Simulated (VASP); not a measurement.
# MnS with LDA: from relaxation to properties, part 2 of 5

Wanted: the relaxed cell of MnS and its properties. The cell is invented: it takes the structure of a Materials Project entry for MnSe (space group 225 there), with some of its atoms replaced by other elements, volume scaled by an estimate. It may not be a known or stable phase. The atoms of the start are displaced at random from the sites of a Fm-3m cell.

VASP 6.6.1, plane waves and PAW; the level of theory is named at each step.

Still holding for the runs below: The cell holds one magnetic atom, so no antiferromagnetic order fits into it. The k-mesh is coarse for a metal.

So far, moment of the cell, from the last line of the log (μB): step 2 (rough relaxation of the start cell) 3.78.

**3. Relaxing cell and atoms (LDA)**

This step: LDA, spin-polarised from a ferromagnetic start (one magnetic atom a cell); plane waves and PAW (Mn_pv, S) (VASP 6.6.1).

Properties are meant for the cell that this level of theory prefers, so cell and atoms are relaxed first (ISIF = 3) until forces and stress are small; EDIFFG sets the threshold.

Contents of INCAR:

```
SYSTEM = MnS
PREC = Accurate
ENCUT = 400
EDIFF = 1E-06
NELM = 100
ISMEAR = 0
SIGMA = 0.05
LREAL = .FALSE.
ALGO = Normal
GGA = CA
NBANDS = 16
ISPIN = 2
MAGMOM = 4 0
LMAXMIX = 4
LORBIT = 11
LWAVE = .FALSE.
LCHARG = .FALSE.
IBRION = 2
NSW = 60
ISIF = 3
EDIFFG = -0.01
```

Contents of POSCAR:

```
MnS
1.0
    0.0000000000      2.4094719900      2.4094719900
    2.4094719900      0.0000000000      2.4094719900
    2.4094719900      2.4094719900      0.0000000000
Mn S
1 1
Direct
    0.5000000000      0.5000000000      0.5000000000
    0.0000000000      0.0000000000      0.0000000000
```

Contents of KPOINTS:

```
Automatic mesh
0
Gamma
7 7 7
0 0 0
```

PAW data sets: Mn_pv and S (LDA family, release 64).

The cell reached was symmetrised within 0.01 Å before this step, which raises the operations from 1 to 48, which the run then keeps.

Run with:

```
$ mpirun -np 1 vasp_std
```

The log of the run:

```text
[... set-up lines as in an earlier step ...]
 entering main loop
       N       E                     dE             d eps       ncg     rms          rms(c)
DAV:   1     0.118585497055E+03    0.11859E+03   -0.95275E+03  1280   0.109E+03
DAV:   2    -0.120494058261E+02   -0.13063E+03   -0.12505E+03  1448   0.301E+02
DAV:   3    -0.164875575650E+02   -0.44382E+01   -0.43801E+01  1504   0.608E+01
DAV:   4    -0.165323907838E+02   -0.44833E-01   -0.44828E-01  1560   0.625E+00
DAV:   5    -0.165332107400E+02   -0.81996E-03   -0.81995E-03  1520   0.845E-01    0.149E+01
DAV:   6    -0.158130736595E+02    0.72014E+00   -0.84639E+00  1328   0.400E+01    0.110E+01
DAV:   7    -0.153863034456E+02    0.42677E+00   -0.19162E+00  1296   0.222E+01    0.608E+00
DAV:   8    -0.153750760398E+02    0.11227E-01   -0.59390E-02  1344   0.210E+00    0.320E+00
DAV:   9    -0.153714198500E+02    0.36562E-02   -0.79988E-03  1576   0.104E+00    0.416E-01
DAV:  10    -0.153716822161E+02   -0.26237E-03   -0.26751E-03  1360   0.597E-01    0.187E-01
DAV:  11    -0.153716811743E+02    0.10418E-05   -0.23304E-04  1808   0.156E-01    0.894E-02
DAV:  12    -0.153716860297E+02   -0.48554E-05   -0.47612E-05  1408   0.812E-02    0.384E-02
DAV:  13    -0.153716873576E+02   -0.13279E-05   -0.24104E-06  1128   0.134E-02    0.106E-02
DAV:  14    -0.153716873639E+02   -0.62823E-08   -0.66574E-07   672   0.922E-03
   1 F= -.15371687E+02 E0= -.15370592E+02  d E =-.153717E+02  mag=     3.4140
 curvature:   0.00 expect dE= 0.000E+00 dE for cont linesearch  0.000E+00
 trial: gam= 0.00000 g(F)=  0.108E-59 g(S)=  0.415E-01 ort = 0.000E+00 (trialstep = 0.100E+01)
 search vector abs. value=  0.415E-01
 bond charge predicted
       N       E                     dE             d eps       ncg     rms          rms(c)
DAV:   1    -0.163739378835E+02   -0.10023E+01   -0.12913E+01  1280   0.507E+01    0.939E+00
DAV:   2    -0.157644480199E+02    0.60949E+00   -0.59105E+00  1280   0.356E+01    0.783E+00
DAV:   3    -0.154039366725E+02    0.36051E+00   -0.97561E-01  1328   0.165E+01    0.214E+00
DAV:   4    -0.153867266383E+02    0.17210E-01   -0.13016E-01  1424   0.305E+00    0.116E+00
DAV:   5    -0.153845440408E+02    0.21826E-02   -0.37479E-03  1512   0.718E-01    0.607E-01
DAV:   6    -0.153834592329E+02    0.10848E-02   -0.14828E-03  1472   0.361E-01    0.296E-01
DAV:   7    -0.153829985688E+02    0.46066E-03   -0.43260E-04  1424   0.205E-01    0.653E-02
DAV:   8    -0.153830121335E+02   -0.13565E-04   -0.35611E-05  1472   0.618E-02    0.349E-02
DAV:   9    -0.153830145093E+02   -0.23758E-05   -0.60158E-06  1448   0.256E-02    0.201E-02
DAV:  10    -0.153830149437E+02   -0.43437E-06   -0.46128E-07   696   0.552E-03
   2 F= -.15383015E+02 E0= -.15381448E+02  d E =-.113276E-01  mag=     3.2201
[...]
3 F= -.15383830E+02 E0= -.15382446E+02  d E =-.121426E-01  mag=     3.3170
 curvature:  -0.17 expect dE=-0.451E-04 dE for cont linesearch -0.451E-04
 ZBRENT: interpolating
 opt :   0.7830  next Energy=   -15.383967 (dE=-0.123E-01)
 bond charge predicted
       N       E                     dE             d eps       ncg     rms          rms(c)
DAV:   1    -0.153910732327E+02   -0.72426E-02   -0.91368E-02  1280   0.439E+00    0.855E-01
DAV:   2    -0.153867726378E+02    0.43006E-02   -0.42000E-02  1280   0.317E+00    0.761E-01
DAV:   3    -0.153841758904E+02    0.25967E-02   -0.55883E-03  1296   0.123E+00    0.161E-01
DAV:   4    -0.153840319229E+02    0.14397E-03   -0.62763E-04  1376   0.152E-01    0.113E-01
DAV:   5    -0.153840062547E+02    0.25668E-04   -0.75124E-05  1496   0.107E-01    0.523E-02
DAV:   6    -0.153839996498E+02    0.66049E-05   -0.83155E-06  1488   0.259E-02    0.240E-02
DAV:   7    -0.153839977232E+02    0.19266E-05   -0.20910E-06  1456   0.117E-02    0.106E-02
DAV:   8    -0.153839976835E+02    0.39767E-07   -0.32525E-07   648   0.532E-03
   4 F= -.15383998E+02 E0= -.15382768E+02  d E =-.123103E-01  mag=     3.2826
 curvature:  -0.53 expect dE=-0.786E-05 dE for cont linesearch -0.786E-05
 trial: gam=-0.01858 g(F)=  0.632E-59 g(S)=  0.149E-04 ort = 0.786E-03 (trialstep = 0.957E+00)
 search vector abs. value=  0.544E-08
 reached required accuracy - stopping structural energy minimisation
```

The job ended after 12 s (1 MPI rank of Intel Xeon 6975P-C (Granite Rapids), shared host; peak memory 0.13 GiB).

OUTCAR, selected parts (step 3):

```text
  LATTYP: Found a face centered cubic cell.
 ALAT       =     4.8189439800

 Subroutine GETGRP returns: Found 48 space group operations
 (whereof 48 operations were pure point group operations)

The static configuration has the point symmetry O_h .

 Found     20 irreducible k-points:

   k-points           NKPTS =     20   k-points in BZ     NKDIM =     20   number of bands    NBANDS=     16

   dimension x,y,z NGX =    24 NGY =   24 NGZ =   24
   dimension x,y,z NGXF=    48 NGYF=   48 NGZF=   48

   ENCUT  =  400.0 eV  29.40 Ry    5.42 a.u.   5.56  5.56  5.56*2*pi/ulx,y,z

   NELECT =      19.0000    total number of electrons

 E-fermi :   9.6338

 spin component 1
 k-point     1 :       0.0000    0.0000    0.0000
  band No.  band energies     occupation
    ...
      8       6.7684      1.00000
      9       6.7684      1.00000
     10       7.7037      1.00000
     11       7.7037      1.00000
     12       7.7037      1.00000
     13      14.1360      0.00000
     14      19.3295      0.00000
     15      19.3295      0.00000
     16      19.3295      0.00000

 k-point     2 :       0.1429    0.0000    0.0000
  band No.  band energies     occupation
    ...
      8       6.8116      1.00000
      9       6.8116      1.00000
     10       7.6726      1.00000
     11       8.9294      1.00000
     12       8.9294      1.00000
     13      15.1221      0.00000
     14      17.8977      0.00000
     15      19.1212      0.00000
     16      19.1212      0.00000

 k-point     3 :       0.2857    0.0000    0.0000
  band No.  band energies     occupation
    ...
      6       4.6945      1.00000
      7       4.6945      1.00000
      8       7.2370      1.00000
      9       7.2370      1.00000
     10       7.8559      1.00000
     11      10.4435      0.00000
     12      10.4435      0.00000
     13      14.3912      0.00000
     14      17.4482      0.00000
     15      17.4482      0.00000
    ...

 k-point     4 :       0.4286    0.0000    0.0000
  band No.  band energies     occupation
    ...
      6       4.1531      1.00000
      7       4.1531      1.00000
      8       7.6252      1.00000
      9       7.6252      1.00000
     10       8.1533      1.00000
     11      11.5474      0.00000
     12      11.5474      0.00000
     13      13.0629      0.00000
     14      15.8378      0.00000
     15      15.8378      0.00000
    ...

  Total       -0.0143450     -0.0143450     -0.0143450      0.0000000     -0.0000000      0.0000000
  in kB       -0.8577986     -0.8577986     -0.8577986      0.0000000     -0.0000000      0.0000000
  external PRESSURE =      -0.8577986 kB  Pullay stress =       0.0000000 kB

  energy-cutoff  :      400.00
  volume of cell :       26.79
      direct lattice vectors                 reciprocal lattice vectors
    -0.000000000  2.375007559  2.375007559    -0.210525646  0.210525646  0.210525646
     2.375007559  0.000000000  2.375007559     0.210525646 -0.210525646  0.210525646
     2.375007559  2.375007559  0.000000000     0.210525646  0.210525646 -0.210525646

 POSITION                                       TOTAL-FORCE (eV/Angst)
 -----------------------------------------------------------------------------------
      2.37501      2.37501      2.37501         0.000000      0.000000     -0.000000
      2.37501      2.37501      0.00000        -0.000000     -0.000000      0.000000
 -----------------------------------------------------------------------------------
    total drift:                                0.000000     -0.000000      0.000000

  FREE ENERGIE OF THE ION-ELECTRON SYSTEM (eV)
  ---------------------------------------------------
  free  energy   TOTEN  =       -15.3839976835 eV

  energy  without entropy=      -15.3815379660  energy(sigma->0) =      -15.38276782

 total charge
# of ion       s       p       d       tot
------------------------------------------
    1        0.280   6.257   5.181  11.719
    2        1.321   2.418   0.000   3.739
--------------------------------------------------
tot          1.601   8.675   5.181  15.458

 magnetization (x)
# of ion       s       p       d       tot
------------------------------------------
    1        0.048   0.033   2.974   3.055
    2        0.017   0.030   0.000   0.047
--------------------------------------------------
tot          0.066   0.063   2.974   3.103

[... 1 part as in an earlier step ...]

[... 11 further parts left out ...]
```

CONTCAR:

```
MnS
   1.00000000000000
    -0.0000000000000000    2.3750075588055477    2.3750075588055477
     2.3750075588055477    0.0000000000000000    2.3750075588055477
     2.3750075588055477    2.3750075588055477    0.0000000000000000
  Mn              S
     1     1
Direct
     0.5000000000000000    0.5000000000000000    0.5000000000000000
     0.0000000000000000    0.0000000000000000    1.0000000000000000
```

Experiment finds antiferromagnetic order in this phase (below 150 K, arxiv:1108.4537), so this ferromagnetic run describes another state. The run keeps the 48 symmetry operations of its start, so it cannot find a distortion of lower symmetry.

The steps of the relaxation:

| step | energy less that of the first step (eV) | largest force (eV/Å) | pressure (GPa) | volume (Å³) |
| --- | --- | --- | --- | --- |
| 1 | 0.0000 | 0.0000 | -4.34 | 27.98 |
| 2 | -0.0113 | 0.0000 | 0.94 | 26.47 |
| 3 | -0.0121 | 0.0000 | -0.36 | 26.92 |
| 4 | -0.0123 | 0.0000 | -0.09 | 26.79 |

| conventional cell, symmetrised | before | after | change |
| --- | --- | --- | --- |
| a (Å) | 4.819 | 4.750 | -1.4 % |
| b (Å) | 4.819 | 4.750 | -1.4 % |
| c (Å) | 4.819 | 4.750 | -1.4 % |
| volume (Å³/atom) | 13.99 | 13.40 | -4.2 % |

Final coordinates:

```
Mn S
1.0
     0.00000    2.37501    2.37501
     2.37501    0.00000    2.37501
     2.37501    2.37501    0.00000
Mn S
1 1
Direct
  0.50000 0.50000 0.50000
  0.00000 0.00000 0.00000
```

This step gave:

```yaml
irreducible_k_points: 20
symmetry_operations: 48
free_energy_toten: -15.38 eV
energy_at_zero_smearing: -15.38 eV
fermi_energy: 9.634 eV
pressure: -0.08578 GPa
moment_of_the_cell_from_the_last_line_of_the_log: 3.283 μB
scf_cycles_over_all_ionic_steps: 41
```

Spin moment in the PAW sphere by atom:

| atom | spin moment in the PAW sphere (μB) |
| --- | --- |
| Mn1 | 3.06 |
| S2 | 0.05 |

It ends with forces that vanish by symmetry and a pressure of -0.09 GPa.

**4. Second relaxation**

The basis stayed that of the start cell while the cell moved. A rerun from the cell reached resets it; the error of the finite cutoff stays.

INCAR is that of step 3.

Contents of POSCAR:

```
MnS
1.0
    0.0000000000      2.3750075588      2.3750075588
    2.3750075588      0.0000000000      2.3750075588
    2.3750075588      2.3750075588      0.0000000000
Mn S
1 1
Direct
    0.5000000000      0.5000000000      0.5000000000
    0.0000000000      0.0000000000      0.0000000000
```

KPOINTS is that of step 3.

Run with:

```
$ mpirun -np 1 vasp_std
```

The log of the run:

```text
[... set-up lines as in an earlier step ...]
 entering main loop
       N       E                     dE             d eps       ncg     rms          rms(c)
DAV:   1     0.120821058087E+03    0.12082E+03   -0.94284E+03  1304   0.110E+03
DAV:   2    -0.119903513262E+02   -0.13281E+03   -0.12678E+03  1464   0.307E+02
DAV:   3    -0.164680059777E+02   -0.44777E+01   -0.44545E+01  1400   0.619E+01
DAV:   4    -0.165123437465E+02   -0.44338E-01   -0.44324E-01  1688   0.641E+00
DAV:   5    -0.165131349414E+02   -0.79119E-03   -0.79116E-03  1440   0.822E-01    0.159E+01
DAV:   6    -0.158448686657E+02    0.66827E+00   -0.84152E+00  1328   0.409E+01    0.110E+01
DAV:   7    -0.153995962720E+02    0.44527E+00   -0.20623E+00  1288   0.231E+01    0.618E+00
DAV:   8    -0.153817004905E+02    0.17896E-01   -0.67149E-02  1408   0.254E+00    0.338E+00
DAV:   9    -0.153794153857E+02    0.22851E-02   -0.99561E-03  1632   0.112E+00    0.571E-01
DAV:  10    -0.153790780417E+02    0.33734E-03   -0.34896E-03  1384   0.741E-01    0.204E-01
DAV:  11    -0.153791733146E+02   -0.95273E-04   -0.13316E-04  1648   0.119E-01    0.111E-01
DAV:  12    -0.153791834689E+02   -0.10154E-04   -0.42228E-05  1616   0.716E-02    0.445E-02
DAV:  13    -0.153791860408E+02   -0.25719E-05   -0.65599E-06  1392   0.267E-02    0.236E-02
DAV:  14    -0.153791871218E+02   -0.10810E-05   -0.11058E-06   864   0.137E-02    0.564E-03
DAV:  15    -0.153791872263E+02   -0.10455E-06   -0.37304E-07   712   0.539E-03
   1 F= -.15379187E+02 E0= -.15377960E+02  d E =-.153792E+02  mag=     3.2827
 curvature:   0.00 expect dE= 0.000E+00 dE for cont linesearch  0.000E+00
 trial: gam= 0.00000 g(F)=  0.239E-59 g(S)=  0.265E-04 ort = 0.000E+00 (trialstep = 0.100E+01)
 search vector abs. value=  0.265E-04
 reached required accuracy - stopping structural energy minimisation
```

It took 4.6 s on 1 MPI rank; peak memory 0.13 GiB.

OUTCAR, selected parts (step 4):

```text
  LATTYP: Found a face centered cubic cell.
 ALAT       =     4.7500151176

The static configuration has the point symmetry O_h .

 Found     20 irreducible k-points:

   ENCUT  =  400.0 eV  29.40 Ry    5.42 a.u.   5.48  5.48  5.48*2*pi/ulx,y,z

   NELECT =      19.0000    total number of electrons

 E-fermi :   9.6343

 spin component 1
 k-point     1 :       0.0000    0.0000    0.0000
  band No.  band energies     occupation
    ...
      8       6.7687      1.00000
      9       6.7687      1.00000
     10       7.7038      1.00000
     11       7.7038      1.00000
     12       7.7038      1.00000
     13      14.1358      0.00000
     14      19.3298      0.00000
     15      19.3298      0.00000
     16      19.3298      0.00000

 k-point     2 :       0.1429    0.0000    0.0000
  band No.  band energies     occupation
    ...
      8       6.8121      1.00000
      9       6.8121      1.00000
     10       7.6729      1.00000
     11       8.9297      1.00000
     12       8.9297      1.00000
     13      15.1220      0.00000
     14      17.8979      0.00000
     15      19.1216      0.00000
     16      19.1216      0.00000

 k-point     3 :       0.2857    0.0000    0.0000
  band No.  band energies     occupation
    ...
      6       4.6949      1.00000
      7       4.6949      1.00000
      8       7.2377      1.00000
      9       7.2377      1.00000
     10       7.8565      1.00000
     11      10.4440      0.00000
     12      10.4440      0.00000
     13      14.3914      0.00000
     14      17.4484      0.00000
     15      17.4484      0.00000
    ...

 k-point     4 :       0.4286    0.0000    0.0000
  band No.  band energies     occupation
    ...
      6       4.1533      1.00000
      7       4.1533      1.00000
      8       7.6259      1.00000
      9       7.6259      1.00000
     10       8.1539      1.00000
     11      11.5479      0.00000
     12      11.5479      0.00000
     13      13.0630      0.00000
     14      15.8378      0.00000
     15      15.8378      0.00000
    ...

  Total       -0.0191523     -0.0191523     -0.0191523      0.0000000     -0.0000000      0.0000000
  in kB       -1.1452681     -1.1452681     -1.1452681      0.0000000     -0.0000000      0.0000000
  external PRESSURE =      -1.1452681 kB  Pullay stress =       0.0000000 kB

  energy-cutoff  :      400.00
  volume of cell :       26.79
      direct lattice vectors                 reciprocal lattice vectors
     0.000000000  2.375007559  2.375007559    -0.210525646  0.210525646  0.210525646
     2.375007559  0.000000000  2.375007559     0.210525646 -0.210525646  0.210525646
     2.375007559  2.375007559  0.000000000     0.210525646  0.210525646 -0.210525646

 POSITION                                       TOTAL-FORCE (eV/Angst)
 -----------------------------------------------------------------------------------
      2.37501      2.37501      2.37501         0.000000      0.000000     -0.000000
      0.00000      0.00000      0.00000        -0.000000     -0.000000      0.000000
 -----------------------------------------------------------------------------------
    total drift:                                0.000000     -0.000000      0.000000

  FREE ENERGIE OF THE ION-ELECTRON SYSTEM (eV)
  ---------------------------------------------------
  free  energy   TOTEN  =       -15.3791872263 eV

  energy  without entropy=      -15.3767322820  energy(sigma->0) =      -15.37795975

 total charge
# of ion       s       p       d       tot
------------------------------------------
    1        0.280   6.257   5.181  11.718
    2        1.321   2.417   0.000   3.739
--------------------------------------------------
tot          1.601   8.675   5.181  15.457

 magnetization (x)
# of ion       s       p       d       tot
------------------------------------------
    1        0.048   0.033   2.974   3.055
    2        0.017   0.030   0.000   0.047
--------------------------------------------------
tot          0.066   0.063   2.974   3.102

[... 5 parts as in an earlier step ...]

[... 10 further parts left out ...]
```

CONTCAR:

```
MnS
   1.00000000000000
     0.0000000000000000    2.3750075588000001    2.3750075588000001
     2.3750075588000001    0.0000000000000000    2.3750075588000001
     2.3750075588000001    2.3750075588000001    0.0000000000000000
  Mn              S
     1     1
Direct
     0.5000000000000000    0.5000000000000000    0.5000000000000000
     0.0000000000000000    0.0000000000000000    0.0000000000000000
```

Little changed from the start: no atom moved by 0.005 Å and no cell edge by 0.1 %.

Numbers from this step:

```
pressure                        : -0.1145 GPa
SCF cycles over all ionic steps : 15
```

It ends with forces that vanish by symmetry and a pressure of -0.11 GPa. The volume moved by under 0.01 %: the run met its threshold at the first step.

(Continued in part 3 of 5.)

[Lines on the potential files, build, host, timing and source positions are cut from VASP's logs without a mark.]

[Logs are printed without paths, hosts, clocks, repeated set-up lines and the standing remarks that a program may print on its own settings, such as how far it seeks lower states.]

[Hosts, paths, dates, database ids (printed as entryN), source tags and the programs' standing remarks are cut or masked in the printed files.]

[A measured line is paired with the nearest computed mode of its activity, which favours agreement.]

[In band tables of VASP the shares of atoms and orbitals are scaled to a sum of 1 inside the atoms' spheres.]
